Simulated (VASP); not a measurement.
# Si (Fd-3m) in VASP: further runs, part 2 of 2

VASP 6.6.1. The steps go on from the part before.

**3. Relaxation of cell and atoms, PBEsol**

This run uses another cell than the first one, of 19.98 Å³/atom, 0.996 times its volume.

INCAR reads:

```
PREC = Accurate
ENCUT = 500
EDIFF = 1E-7
ISMEAR = -1
SIGMA = 0.05
LREAL = F
LASPH = T
NELM = 120
ALGO = Normal
ISIF = 3
LWAVE = F
LCHARG = F
GGA = PS
IBRION = 2
NSW = 80
EDIFFG = -0.02
GGA_COMPAT = F
NELMIN = 4
```

KPOINTS reads:

```
regular mesh
0
Gamma
  8 8 8
```

POSCAR reads:

```
Si
1.0
    0.0000000000      2.7135600000      2.7135600000
    2.7135600000      0.0000000000      2.7135600000
    2.7135600000      2.7135600000      0.0000000000
Si
2
Direct
    0.7500000000      0.7500000000      0.7500000000
    0.5000000000      0.5000000000      0.5000000000
```

Potentials or basis: VASP PAW PBE potentials, release 64 (Si).

Command:

```bash
$ cat potpaw_PBE.64/Si/POTCAR > POTCAR
$ mpirun -np 1 vasp_std > vasp.out
```

OUTCAR:

```text
PREC = Accurate
   ENCUT = 500
   EDIFF = 1E-7
   ISMEAR = -1
   LREAL = F
   LASPH = T
   NELM = 120
   ISIF = 3
   GGA = PS
   IBRION = 2
   NSW = 80
   EDIFFG = -0.02
   NELMIN = 4

 ion  position               nearest neighbor table
   1  0.750  0.750  0.750-   2 2.35   2 2.35   2 2.35   2 2.35
   2  0.500  0.500  0.500-   1 2.35   1 2.35   1 2.35   1 2.35

  LATTYP: Found a face centered cubic cell.
 ALAT       =     5.4271200000

  Lattice vectors:

 A1 = (   0.0000000000,   2.7135600000,   2.7135600000)
 A2 = (   2.7135600000,   0.0000000000,   2.7135600000)
 A3 = (   2.7135600000,   2.7135600000,   0.0000000000)

Analysis of symmetry for initial positions (statically):
=====================================================================
 Subroutine PRICEL returns:
 Original cell was already a primitive cell.

 Routine SETGRP: Setting up the symmetry group for a
 face centered cubic supercell.

 Subroutine GETGRP returns: Found 48 space group operations
 (whereof 24 operations were pure point group operations)
 out of a pool of 48 trial point group operations.

The static configuration has the point symmetry T_d .
 The point group associated with its full space group is O_h .

Analysis of symmetry for dynamics (positions and initial velocities):
=====================================================================
 Subroutine PRICEL returns:
 Original cell was already a primitive cell.

 Routine SETGRP: Setting up the symmetry group for a
 face centered cubic supercell.

 Subroutine GETGRP returns: Found 48 space group operations
 (whereof 24 operations were pure point group operations)
 out of a pool of 48 trial point group operations.

The dynamic configuration has the point symmetry T_d .
 The point group associated with its full space group is O_h .

 Subroutine INISYM returns: Found 48 space group operations
 (whereof 24 operations are pure point group operations),
 and found     1 'primitive' translations

----------------------------------------------------------------------------------------

                                     Primitive cell

  volume of cell :      39.9621

  direct lattice vectors                    reciprocal lattice vectors
     0.000000000  2.713560000  2.713560000    -0.184259792  0.184259792  0.184259792
     2.713560000  0.000000000  2.713560000     0.184259792 -0.184259792  0.184259792
     2.713560000  2.713560000  0.000000000     0.184259792  0.184259792 -0.184259792

  length of vectors
     3.837553354  3.837553354  3.837553354     0.319147321  0.319147321  0.319147321

  position of ions in fractional coordinates (direct lattice)
     0.750000000  0.750000000  0.750000000
     0.500000000  0.500000000  0.500000000

  ion indices of the primitive-cell ions
   primitive index   ion index
                 1           1
                 2           2

----------------------------------------------------------------------------------------

 KPOINTS: regular mesh

Automatic generation of k-mesh.
 Grid dimensions read from file:
 generate k-points for:    8    8    8

[... 42 lines left out ...]
  0.500000  0.250000  0.125000     48.000000
 -0.375000  0.250000  0.125000     24.000000
 [... further k-points ...]
   k-points           NKPTS =     29   k-points in BZ     NKDIM =     29   number of bands    NBANDS=      8
   number of dos      NEDOS =    301   number of ions     NIONS =      2
   total plane-waves  NPLWV =  21952
   dimension x,y,z NGX =    28 NGY =   28 NGZ =   28
   dimension x,y,z NGXF=    56 NGYF=   56 NGZF=   56
   ions per type =               2
   NGX,Y,Z   is equivalent  to a cutoff of  12.13, 12.13, 12.13 a.u.
   NGXF,Y,Z  is equivalent  to a cutoff of  24.26, 24.26, 24.26 a.u.
 SYSTEM =  unknown system
   PREC   = accura    normal or accurate (medium, high low for compatibility)
   ISTART =      0    job   : 0-new  1-cont  2-samecut
   ICHARG =      2    charge: 1-file 2-atom 10-const
   ISPIN  =      1    spin polarized calculation?
   LNONCOLLINEAR =      F non collinear calculations
   LSORBIT =      F    spin-orbit coupling
   LASPH  =      T    aspherical Exc in radial PAW
   ENCUT  =  500.0 eV  36.75 Ry    6.06 a.u.   7.00  7.00  7.00*2*pi/ulx,y,z
   NELM   =    120;   NELMIN=  4; NELMDL= -5     # of ELM steps
   EDIFF  = 0.1E-06   stopping-criterion for ELM
   LREAL  =      F    real-space projection
   EDIFFG = -.2E-01   stopping-criterion for IOM
   NSW    =     80    number of steps for IOM
   IBRION =      2    ionic relax: 0-MD 1-quasi-New 2-CG
   NFREE  =      1    steps in history (QN), initial steepest desc. (CG)
   ISIF   =      3    stress and relaxation
   ISYM   =      2    0-nonsym 1-usesym 2-fastsym
   POTIM  = 0.5000    time-step for ionic-motion
   TEBEG  =    0.0;   TEEND  =   0.0 temperature during run
   PSTRESS=    0.0 pullay stress
   NELECT =       8.0000    total number of electrons
   NUPDOWN=      -1.0000    fix difference up-down
   EMIN   =  10.00;   EMAX   =-10.00  energy-range for DOS
   EFERMI =   0.00;   METHOD = LEGACY
   ISMEAR =    -1;   SIGMA  =   0.05  broadening in eV -4-tet -1-fermi 0-gaus
   EFERMI_NEDOS =   21; number of points for ismear=-14 and -15
   IALGO  =     38    algorithm
   IMIX   =      4    mixing-type and parameters
     AMIX     =   0.40;   BMIX     =  1.00
     AMIX_MAG =   1.60;   BMIX_MAG =  1.00
  volume/ion in A,a.u.               =      19.98       134.84
  Fermi-wavevector in a.u.,A,eV,Ry     =   0.957684  1.809760 12.478691  0.917158
  Thomas-Fermi vector in A             =   2.086724
   LORBIT       =      0    0 simple, 1 ext, 2 COOP (PROOUT), +10 PAW based schemes
   GGA     = PS    functional components
   LHFCALC =     F    Hartree Fock is set to
   AEXX    =    0.0000 exact exchange contribution
   IVDW    =     0    specifies the selected vdW correction
   LEPSILON=     F    determine dielectric tensor
   LRPA    =     F    only Hartree local field effects (RPA)
 conjugate gradient relaxation of ions
 non-spin polarized calculation
  energy-cutoff  :      500.00
  volume of cell :       39.96
 maximum number of plane-waves:      1036
   NGX = 13   NGY = 13   NGZ = 13

--------------------------------------- Ionic step        1  -------------------------------------------

 number of electron       8.0000001 magnetization

 Free energy of the ion-electron system (eV)
  ---------------------------------------------------
  ext. energy  EPLUGINS =         0.00000000
  ---------------------------------------------------
  free energy    TOTEN  =       -11.48891137 eV

  energy without entropy =      -11.48883408  energy(sigma->0) =      -11.48887273

------------------------ aborting loop because EDIFF is reached ----------------------------------------

  FORCE on cell =-STRESS in cart. coord.  units (eV):
  Direction    XX          YY          ZZ          XY          YZ          ZX
  --------------------------------------------------------------------------------------
  -------------------------------------------------------------------------------------
  Total        0.1136443      0.1136443      0.1136443     -0.0000000      0.0000000     -0.0000000
  in kB        4.5562764      4.5562764      4.5562764     -0.0000000      0.0000000     -0.0000000
  external PRESSURE =       4.5562764 kB  Pullay stress =       0.0000000 kB
[... 59 lines left out ...]
--------------------------------------- Ionic step        3  -------------------------------------------

 number of electron       8.0000001 magnetization

 Free energy of the ion-electron system (eV)
  ---------------------------------------------------
  ext. energy  EPLUGINS =         0.00000000
  ---------------------------------------------------
  free energy    TOTEN  =       -11.48917990 eV

  energy without entropy =      -11.48910761  energy(sigma->0) =      -11.48914376

 E-fermi :   5.9960     XC(G=0):  -9.5422

 val. band max:        5.7636329666   @ k =   0.0000   0.0000   0.0000
 cond. band min:       6.2707486584   @ k =   0.3750   0.3750   0.0000
 fundamental gap:      0.5071156918
 Fermi energy:         5.9959780829

 k-point     1 :       0.0000    0.0000    0.0000
  band No.  band energies     occupation
      1      -6.2080      2.00000
      2       5.7636      1.98100
      3       5.7636      1.98100
      4       5.7636      1.98100
      5       8.2791      0.00000
      6       8.2791      0.00000
      7       8.2791      0.00000
      8       9.0562      0.00000
[... 243 lines left out ...]
 k-point    24 :      -0.3750    0.2500    0.1250
  band No.  band energies     occupation
      1      -3.3264      2.00000
      2      -1.0432      2.00000
      3       2.2817      2.00000
      4       3.5849      2.00000
      5       8.7582      0.00000
      6       8.8016      0.00000
      7      11.6157      0.00000
      8      12.7932      0.00000

 [... further k-points ...]
[... 5 lines left out ...]
  --------------------------------------------------------------------------------------
  -------------------------------------------------------------------------------------
  Total        0.0012313      0.0012313      0.0012313      0.0000000     -0.0000000      0.0000000
  in kB        0.0491322      0.0491322      0.0491322      0.0000000     -0.0000000      0.0000000
  external PRESSURE =       0.0491322 kB  Pullay stress =       0.0000000 kB
[... 17 lines left out ...]
  FREE ENERGIE OF THE ION-ELECTRON SYSTEM (eV)
  ---------------------------------------------------
  free  energy   TOTEN  =       -11.4891799025 eV

  energy  without entropy=      -11.4891076130  energy(sigma->0) =      -11.48914376

 reached required accuracy - stopping structural energy minimisation
```

It took 16 s on 1 thread of Intel Xeon 6975P-C, shared host; peak memory 0.14 GiB.

What came out:

* Free energy: -11.4892 eV
* Relaxed volume: 20.08 Å³/atom
* Relaxed cell: a = 3.844 Å, b = 3.844 Å, c = 3.844 Å, α = 60.00°, β = 60.00°, γ = 60.00°
* Space group after relaxing (to 0.05 Å): Fd-3m (No. 227)
* Energy gained by relaxing: 0.1 meV/atom
* Ionic steps: 3
* Pressure after relaxing: 0.0 GPa
* Band gap on the k mesh: 0.51 eV, indirect (least direct gap 2.52 eV)

Step by step:
| step | energy change (eV) | largest force (eV/Å) | pressure (GPa) | volume (Å³) |
| --- | --- | --- | --- | --- |
| 1 | 0.0000 | 0.0000 | 0.46 | 39.96 |
| 2 | -0.0001 | 0.0000 | -0.32 | 40.29 |
| 3 | -0.0003 | 0.0000 | 0.00 | 40.15 |

Final structure:
```xyz
2
Lattice="0.0000 2.7179 2.7179 2.7179 0.0000 2.7179 2.7179 2.7179 0.0000" Properties=species:S:1:pos:R:3 pbc="T T T"
Si    4.0768    4.0768    4.0768
Si    2.7179    2.7179    2.7179
```

Levels at points of the mesh, in eV from the valence-band top:
| k point | band 2 | band 3 | band 4 | band 5 | band 6 | band 7 |
| --- | --- | --- | --- | --- | --- | --- |
| (0.00, 0.00, 0.00) | 0.00 | 0.00 | 0.00 | 2.52 | 2.52 | 2.52 |
| (0.50, 0.00, 0.00) | -7.00 | -1.20 | -1.20 | 1.46 | 3.27 | 3.27 |
| (0.50, 0.50, 0.00) | -7.82 | -2.87 | -2.87 | 0.59 | 0.59 | 10.04 |

Caveat: the PAW data sets were made with another functional, which shifts forces and pressure a little. A k mesh can miss the band edges.
